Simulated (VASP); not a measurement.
# Ta2O5 (I4/mmm) in VASP: a series of runs

Ta2O5 is run at these levels: r2SCAN; tasks: single point.

Everything below comes from runs of VASP 6.6.1. Logs are shortened: lines on timing, memory, paths and dates and some standing lists are left out, and cuts for length are marked.

### 1 The cell of the first run

Symmetry: I4/mmm, No. 139, tetragonal system. The conventional cell has a = 5.247 Å, b = 5.247 Å, c = 9.551 Å, α = 90.00°, β = 90.00°, γ = 90.00°. Within 2.5 Å of Ta (site symmetry 4mm) lie 5 O at 1.88 to 1.92 Å. Within 2.5 Å of O (site symmetry 4/mmm) lie 2 Ta at 1.88 Å. Within 2.5 Å of O (site symmetry 2/m) lie 2 Ta at 1.92 Å.

### 2 Single point, r2SCAN

Contents of POSCAR:

```
Ta2O5
1.0
   -2.6235558931      2.6235558931      4.7757106043
    2.6235558931     -2.6235558931      4.7757106043
    2.6235558931      2.6235558931     -4.7757106043
Ta O
2 5
Direct
    0.1972472311      0.1972472311      0.0000000000
    0.8027527689      0.8027527689      0.0000000000
    0.0000000000      0.0000000000      0.0000000000
    0.5000000000      0.0000000000      0.0000000000
    0.0000000000      0.5000000000      0.0000000000
    0.0000000000      0.0000000000      0.5000000000
    0.5000000000      0.5000000000      0.5000000000
```

Contents of INCAR.step1:

```
SYSTEM = Ta2O5
ALGO     = Normal         ! electronic algorithm
EDIFF    = 1E-5           ! SCF threshold, eV
ENCUT    = 770            ! plane-wave cutoff, eV
GGA      = PE             ! functional
GGA_COMPAT= .False.      
ISMEAR   = 0              ! smearing method
LASPH    = .True.         ! aspherical terms in the spheres
LCHARG   = .False.        ! write CHGCAR
LREAL    = .False.        ! projectors in reciprocal space
LWAVE    = .True.         ! write WAVECAR
NBANDS   = 37             ! bands
NELM     = 120            ! most SCF steps
PREC     = Accurate       ! precision mode
SIGMA    = 0.05           ! smearing width, eV
```

Contents of INCAR.step2:

```
SYSTEM = Ta2O5
ALGO     = Normal         ! electronic algorithm
EDIFF    = 1E-6           ! SCF threshold, eV
ENCUT    = 770            ! plane-wave cutoff, eV
GGA_COMPAT= .False.      
ISIF     = 2              ! what is computed and relaxed
ISMEAR   = 0              ! smearing method
ISTART   = 1            
LASPH    = .True.         ! aspherical terms in the spheres
LCHARG   = .False.        ! write CHGCAR
LMIXTAU  = .True.       
LREAL    = .False.        ! projectors in reciprocal space
LWAVE    = .False.        ! write WAVECAR
METAGGA  = R2SCAN         ! meta-GGA
NBANDS   = 37             ! bands
NELM     = 120            ! most SCF steps
PREC     = Accurate       ! precision mode
SIGMA    = 0.05           ! smearing width, eV
```

Contents of KPOINTS:

```
k-points
0
Gamma
  6 6 6
  0 0 0
```

Potentials or basis: VASP PAW PBE potentials, release 64 (Ta_sv_GW, O).

Command:

```bash
> cat potpaw_PBE.64/Ta_sv_GW/POTCAR potpaw_PBE.64/O/POTCAR > POTCAR
> cp INCAR.step1 INCAR
> mpirun -np 1 vasp_std > vasp.out
> cp INCAR.step2 INCAR
> mpirun -np 1 vasp_std > vasp.out
```

OUTCAR:

```text
SYSTEM = Ta2O5
   EDIFF = 1E-6
   ENCUT = 770
   ISIF = 2
   ISMEAR = 0
   ISTART = 1
   LASPH = .True.
   LREAL = .False.
   METAGGA = R2SCAN
   NELM = 120
   PREC = Accurate

 ion  position               nearest neighbor table
   1  0.197  0.197  0.000-   3 1.88   4 1.92   5 1.92   7 1.92   6 1.92
   2  0.803  0.803  0.000-   3 1.88   4 1.92   5 1.92   6 1.92   7 1.92
   3  0.000  0.000  0.000-   1 1.88   2 1.88
   4  0.500  0.000  0.000-   1 1.92   2 1.92
   5  0.000  0.500  0.000-   1 1.92   2 1.92
   6  0.000  0.000  0.500-   1 1.92   2 1.92
   7  0.500  0.500  0.500-   2 1.92   1 1.92

  LATTYP: Found a body centered tetragonal cell.
 ALAT       =     5.2471117862
 C/A-ratio  =     1.8203197488

  Lattice vectors:

 A1 = (  -2.6235558931,   2.6235558931,   4.7757106043)
 A2 = (   2.6235558931,  -2.6235558931,   4.7757106043)
 A3 = (   2.6235558931,   2.6235558931,  -4.7757106043)

Analysis of symmetry for initial positions (statically):
=====================================================================
 Subroutine PRICEL returns:
 Original cell was already a primitive cell.

 Routine SETGRP: Setting up the symmetry group for a
 body centered tetragonal supercell.

 Subroutine GETGRP returns: Found 16 space group operations
 (whereof 16 operations were pure point group operations)
 out of a pool of 16 trial point group operations.

The static configuration has the point symmetry D_4h.

Analysis of symmetry for dynamics (positions and initial velocities):
=====================================================================
 Subroutine PRICEL returns:
 Original cell was already a primitive cell.

 Routine SETGRP: Setting up the symmetry group for a
 body centered tetragonal supercell.

 Subroutine GETGRP returns: Found 16 space group operations
 (whereof 16 operations were pure point group operations)
 out of a pool of 16 trial point group operations.

The dynamic configuration has the point symmetry D_4h.

 Subroutine INISYM returns: Found 16 space group operations
 (whereof 16 operations are pure point group operations),
 and found     1 'primitive' translations

----------------------------------------------------------------------------------------

                                     Primitive cell

  volume of cell :     131.4857

  direct lattice vectors                    reciprocal lattice vectors
    -2.623555893  2.623555893  4.775710604     0.000000000  0.190581036  0.104696461
     2.623555893 -2.623555893  4.775710604     0.190581036  0.000000000  0.104696461
     2.623555893  2.623555893 -4.775710604     0.190581036  0.190581036  0.000000000

  length of vectors
     6.047603064  6.047603064  6.047603064     0.217445350  0.217445350  0.269522286

  position of ions in fractional coordinates (direct lattice)
     0.197247231  0.197247231  0.000000000
     0.802752769  0.802752769  0.000000000
     0.000000000  0.000000000  0.000000000
     0.500000000  0.000000000  0.000000000
     0.000000000  0.500000000  0.000000000
     1.000000000  1.000000000  0.500000000
     0.500000000  0.500000000  0.500000000

  ion indices of the primitive-cell ions
   primitive index   ion index
                 1           1
                 2           2
                 3           3
                 4           4
                 5           5
                 6           6
                 7           7

----------------------------------------------------------------------------------------

 KPOINTS: k-points

Automatic generation of k-mesh.
 Grid dimensions read from file:
 generate k-points for:    6    6    6

 Generating k-lattice:

  Cartesian coordinates                     Fractional coordinates (reciprocal lattice)
     0.000000000  0.031763506  0.017449410     0.166666667 -0.000000000  0.000000000
     0.031763506  0.000000000  0.017449410    -0.000000000  0.166666667  0.000000000
     0.031763506  0.031763506  0.000000000     0.000000000  0.000000000  0.166666667

  Length of vectors
     0.036240892  0.036240892  0.044920381

  Shift w.r.t. Gamma in fractional coordinates (k-lattice)
     0.000000000  0.000000000  0.000000000

 Subroutine IBZKPT returns following result:
 ===========================================

 Found     30 irreducible k-points:

 Following reciprocal coordinates:
            Coordinates               Weight
  0.000000  0.000000  0.000000      1.000000
  0.166667  0.000000 -0.000000      8.000000
  0.333333  0.000000 -0.000000      8.000000
  0.500000  0.000000 -0.000000      4.000000
  0.166667  0.166667 -0.000000      8.000000
  0.333333  0.166667  0.000000     16.000000
[... 16 lines left out ...]
 -0.333333 -0.333333  0.166667      8.000000
 -0.166667 -0.333333  0.166667      8.000000
 [... further k-points ...]
   k-points           NKPTS =     30   k-points in BZ     NKDIM =     30   number of bands    NBANDS=     37
   number of dos      NEDOS =    301   number of ions     NIONS =      7
   total plane-waves  NPLWV = 175616
   dimension x,y,z NGX =    56 NGY =   56 NGZ =   56
   dimension x,y,z NGXF=   112 NGYF=  112 NGZF=  112
   ions per type =               2   5
   NGX,Y,Z   is equivalent  to a cutoff of  15.39, 15.39, 15.39 a.u.
   NGXF,Y,Z  is equivalent  to a cutoff of  30.79, 30.79, 30.79 a.u.
 SYSTEM =  Ta2O5
   PREC   = accura    normal or accurate (medium, high low for compatibility)
   ISTART =      1    job   : 0-new  1-cont  2-samecut
   ICHARG =      0    charge: 1-file 2-atom 10-const
   ISPIN  =      1    spin polarized calculation?
   LNONCOLLINEAR =      F non collinear calculations
   LSORBIT =      F    spin-orbit coupling
   LASPH  =      T    aspherical Exc in radial PAW
   ENCUT  =  770.0 eV  56.59 Ry    7.52 a.u.  13.68 13.68 13.68*2*pi/ulx,y,z
   NELM   =    120;   NELMIN=  2; NELMDL=  0     # of ELM steps
   EDIFF  = 0.1E-05   stopping-criterion for ELM
   LREAL  =      F    real-space projection
   EDIFFG = 0.1E-04   stopping-criterion for IOM
   NSW    =      0    number of steps for IOM
   IBRION =     -1    ionic relax: 0-MD 1-quasi-New 2-CG
   NFREE  =      0    steps in history (QN), initial steepest desc. (CG)
   ISIF   =      2    stress and relaxation
   ISYM   =      2    0-nonsym 1-usesym 2-fastsym
   POTIM  = 0.5000    time-step for ionic-motion
   TEBEG  =    0.0;   TEEND  =   0.0 temperature during run
   PSTRESS=    0.0 pullay stress
   NELECT =      56.0000    total number of electrons
   NUPDOWN=      -1.0000    fix difference up-down
   EMIN   =  10.00;   EMAX   =-10.00  energy-range for DOS
   EFERMI =   0.00;   METHOD = LEGACY
   ISMEAR =     0;   SIGMA  =   0.05  broadening in eV -4-tet -1-fermi 0-gaus
   EFERMI_NEDOS =   21; number of points for ismear=-14 and -15
   IALGO  =     38    algorithm
   IMIX   =      4    mixing-type and parameters
     AMIX     =   0.40;   BMIX     =  1.00
     AMIX_MAG =   1.60;   BMIX_MAG =  1.00
  volume/ion in A,a.u.               =      18.78       126.76
  Fermi-wavevector in a.u.,A,eV,Ry     =   1.231718  2.327610 20.641797  1.517129
  Thomas-Fermi vector in A             =   2.366517
   LORBIT       =      0    0 simple, 1 ext, 2 COOP (PROOUT), +10 PAW based schemes
   METAGGA = R2SCAN    functional components
   LHFCALC =     F    Hartree Fock is set to
   AEXX    =    0.0000 exact exchange contribution
   IVDW    =     0    specifies the selected vdW correction
   LEPSILON=     F    determine dielectric tensor
   LRPA    =     F    only Hartree local field effects (RPA)
 non-spin polarized calculation
 Gauss-broadening in eV      SIGMA  =   0.05
  energy-cutoff  :      770.00
  volume of cell :      131.49
 maximum number of plane-waves:      6433
   NGX = 27   NGY = 27   NGZ = 27

 number of electron      55.9999993 magnetization

 Free energy of the ion-electron system (eV)
  ---------------------------------------------------
  ext. energy  EPLUGINS =         0.00000000
  ---------------------------------------------------
  free energy    TOTEN  =      -152.66351799 eV

  energy without entropy =     -152.66351799  energy(sigma->0) =     -152.66351799

 E-fermi :   1.3168     XC(G=0):  -8.7091

 val. band max:        0.9428841564   @ k =   0.0000   0.0000   0.0000
 cond. band min:       3.0771943170   @ k =   0.0000   0.0000   0.0000
 fundamental gap:      2.1343101606
 Fermi energy:         1.3168268043

 k-point     1 :       0.0000    0.0000    0.0000
  band No.  band energies     occupation
      1     -69.3642      2.00000
      2     -69.3608      2.00000
      3     -35.4251      2.00000
      4     -35.3004      2.00000
      5     -35.1789      2.00000
      6     -35.1789      2.00000
[... 29 lines left out ...]
     36       8.1365      0.00000
     37       8.1365      0.00000

 k-point     2 :       0.1667    0.0000   -0.0000
  band No.  band energies     occupation
      1     -69.3640      2.00000
      2     -69.3610      2.00000
      3     -35.4244      2.00000
      4     -35.3031      2.00000
      5     -35.1701      2.00000
      6     -35.1689      2.00000
[... 29 lines left out ...]
     36       7.8383      0.00000
     37       8.2964      0.00000

 k-point     3 :       0.3333    0.0000   -0.0000
  band No.  band energies     occupation
      1     -69.3635      2.00000
      2     -69.3615      2.00000
      3     -35.4230      2.00000
      4     -35.3079      2.00000
      5     -35.1462      2.00000
      6     -35.1435      2.00000
[... 29 lines left out ...]
     36       7.1292      0.00000
     37       7.8534      0.00000

 k-point     4 :       0.5000    0.0000   -0.0000
  band No.  band energies     occupation
      1     -69.3630      2.00000
      2     -69.3620      2.00000
      3     -35.4223      2.00000
      4     -35.3099      2.00000
      5     -35.1151      2.00000
      6     -35.1119      2.00000
[... 29 lines left out ...]
     36       6.8112      0.00000
     37       7.6766      0.00000
[... 683 lines left out ...]
      1     -69.3631      2.00000
      2     -69.3619      2.00000
      3     -35.4206      2.00000
      4     -35.3101      2.00000
      5     -35.1482      2.00000
      6     -35.1463      2.00000
[... 29 lines left out ...]
     36       6.7318      0.00000
     37       7.7600      0.00000

 k-point    23 :      -0.3333   -0.3333    0.1667
  band No.  band energies     occupation
      1     -69.3633      2.00000
      2     -69.3617      2.00000
      3     -35.4190      2.00000
      4     -35.3093      2.00000
      5     -35.1836      2.00000
      6     -35.1457      2.00000
[... 29 lines left out ...]
     36       7.1777      0.00000
     37       7.6652      0.00000

 k-point    24 :      -0.1667   -0.3333    0.1667
  band No.  band energies     occupation
      1     -69.3637      2.00000
      2     -69.3613      2.00000
      3     -35.4207      2.00000
      4     -35.3068      2.00000
      5     -35.1719      2.00000
      6     -35.1710      2.00000
[... 29 lines left out ...]
     36       7.3007      0.00000
     37       7.8640      0.00000

 [... further k-points ...]

------------------------ aborting loop because EDIFF is reached ----------------------------------------

  FORCE on cell =-STRESS in cart. coord.  units (eV):
  Direction    XX          YY          ZZ          XY          YZ          ZX
  --------------------------------------------------------------------------------------
  -------------------------------------------------------------------------------------
  Total        0.2343951      0.2343951      0.2269297      0.0000000     -0.0000000      0.0000000
  in kB        2.8561464      2.8561464      2.7651787      0.0000000     -0.0000000      0.0000000
  external PRESSURE =       2.8258238 kB  Pullay stress =       0.0000000 kB

 VOLUME and BASIS-vectors are now :
 -----------------------------------------------------------------------------
  energy-cutoff  :      770.00
  volume of cell :      131.49
      direct lattice vectors                 reciprocal lattice vectors
    -2.623555893  2.623555893  4.775710604     0.000000000  0.190581036  0.104696461
     2.623555893 -2.623555893  4.775710604     0.190581036  0.000000000  0.104696461
     2.623555893  2.623555893 -4.775710604     0.190581036  0.190581036  0.000000000

 POSITION                                       TOTAL-FORCE (eV/Angst)
 -----------------------------------------------------------------------------------
      0.00000      0.00000      1.88399         0.000000      0.000000      0.040285
      0.00000      0.00000      7.66743         0.000000      0.000000     -0.040285
      0.00000      0.00000      0.00000        -0.000000     -0.000000     -0.000000
     -1.31178      1.31178      2.38786        -0.000000     -0.000000     -0.000000
      1.31178     -1.31178      2.38786        -0.000000     -0.000000      0.000000
      1.31178      1.31178     -2.38786        -0.000000     -0.000000      0.000000
      1.31178      1.31178      2.38786        -0.000000     -0.000000     -0.000000
 -----------------------------------------------------------------------------------
    total drift:                               -0.000000     -0.000000      0.000000

  FREE ENERGIE OF THE ION-ELECTRON SYSTEM (eV)
  ---------------------------------------------------
  free  energy   TOTEN  =      -152.6635179947 eV

  energy  without entropy=     -152.6635179947  energy(sigma->0) =     -152.66351799
```

It took 26 min on 1 thread of Intel Xeon Platinum 8559C (Emerald Rapids), shared host; peak memory 0.57 GiB.

What came out:

| Property | Result |
| --- | --- |
| Free energy | -152.6635 eV |
| Pressure | 0.3 GPa |
| Largest force | 0.040 eV/Å |
| Band gap on the k mesh | 2.13 eV |

Forces in eV/Å, atoms in the order of the input:
```
Ta   0.000  0.000  0.040
Ta   0.000  0.000 -0.040
O    0.000  0.000  0.000
O    0.000  0.000  0.000
O    0.000  0.000  0.000
O    0.000  0.000  0.000
O    0.000  0.000  0.000
```

Levels at points of the mesh, in eV from the valence-band top:
| k point | band 24 | band 25 | band 26 | band 27 | band 28 | band 29 | band 30 | band 31 | band 32 | band 33 |
| --- | --- | --- | --- | --- | --- | --- | --- | --- | --- | --- |
| (0.00, 0.00, 0.00) | -2.06 | -1.50 | -1.21 | -1.21 | 0.00 | 2.13 | 2.42 | 2.42 | 2.99 | 4.69 |
| (0.50, 0.00, 0.00) | -2.74 | -2.70 | -2.12 | -0.85 | -0.83 | 3.54 | 4.16 | 4.56 | 4.60 | 5.05 |
| (0.50, 0.50, 0.00) | -2.44 | -2.26 | -2.26 | -2.24 | -2.10 | 2.47 | 4.36 | 4.36 | 5.14 | 5.23 |
| (0.50, 0.50, 0.50) | -2.33 | -1.54 | -1.26 | -1.26 | 0.00 | 2.26 | 4.28 | 4.28 | 5.38 | 5.49 |

Caveat: the PAW data sets were made with another functional, which shifts forces and pressure a little; spin-orbit coupling is left out, which moves the levels of the heavy elements. A k mesh can miss the band edges.

### 3 Single point, r2SCAN

Contents of POSCAR:

```
Ta2O5
1.0
   -2.6235558923      2.6235558923      4.7757106076
    2.6235558923     -2.6235558923      4.7757106076
    2.6235558923      2.6235558923     -4.7757106076
Ta O
2 5
Direct
    0.1972472309      0.1972472309      0.0000000000
    0.8027527691      0.8027527691      0.0000000000
    0.0000000000      0.0000000000      0.0000000000
    0.5000000000      0.0000000000      0.0000000000
    0.0000000000      0.5000000000      0.0000000000
    0.0000000000      0.0000000000      0.5000000000
    0.5000000000      0.5000000000      0.5000000000
```

Contents of INCAR.step1:

```
SYSTEM = Ta2O5
PREC = Accurate
ENCUT = 520
ISMEAR = 0
SIGMA = 0.05
LREAL = .FALSE.
LASPH = .TRUE.
NELM = 80
NBANDS = 35
GGA = PE
ALGO = Normal
EDIFF = 1E-4
LWAVE = .TRUE.
LCHARG = .FALSE.
```

Contents of INCAR.step2:

```
SYSTEM = Ta2O5
PREC = Accurate
ENCUT = 520
EDIFF = 1E-6
ISMEAR = 0
SIGMA = 0.05
LREAL = .FALSE.
LASPH = .TRUE.
NELM = 80
ALGO = Normal
ISIF = 2
LWAVE = .FALSE.
LCHARG = .TRUE.
METAGGA = R2SCAN
LMIXTAU = .TRUE.
LELF = .TRUE.
LVHAR = .TRUE.
NBANDS = 35
ISTART = 1
```

Contents of KPOINTS:

```
regular mesh
0
G
  8 8 8
  0 0 0
```

Potentials or basis: VASP PAW PBE potentials, release 64 (Ta_pv, O).

Command:

```bash
> cat potpaw_PBE.64/Ta_pv/POTCAR potpaw_PBE.64/O/POTCAR > POTCAR
> cp INCAR.step1 INCAR
> mpirun -np 1 vasp_std > vasp.out
> cp INCAR.step2 INCAR
> mpirun -np 1 vasp_std > vasp.out
```

Run time: 48 min. Hardware: 1 thread of Oxide Virtual Turin-like, shared host; peak memory 0.46 GiB.

It converged, with:

```
Free energy            : -147.3928 eV
Pressure               : 1.0 GPa
Largest force          : 0.019 eV/Å
Band gap on the k mesh : 2.12 eV
```

Forces in eV/Å, atoms in the order of the input:
```
Ta   0.000  0.000  0.019
Ta   0.000  0.000 -0.019
O    0.000  0.000  0.000
O    0.000  0.000  0.000
O    0.000  0.000  0.000
O    0.000  0.000  0.000
O    0.000  0.000  0.000
```

Stress tensor (GPa, compression positive):
```
1.18 0.00 0.00
0.00 1.18 0.00
0.00 0.00 0.79
```

Levels at points of the mesh, in eV from the valence-band top:
```tsv
k point	band 24	band 25	band 26	band 27	band 28	band 29
(0.00, 0.00, 0.00)	-1.21	-1.21	0.00	2.12	2.38	2.38
(0.50, 0.00, 0.00)	-2.13	-0.85	-0.83	3.51	4.13	4.55
(0.50, 0.50, 0.00)	-2.27	-2.25	-2.12	2.43	4.32	4.33
(0.50, 0.50, 0.50)	-1.26	-1.26	0.00	2.24	4.25	4.25
```

Caveat: the PAW data sets were made with another functional, which shifts forces and pressure a little; spin-orbit coupling is left out, which moves the levels of the heavy elements. A k mesh can miss the band edges.
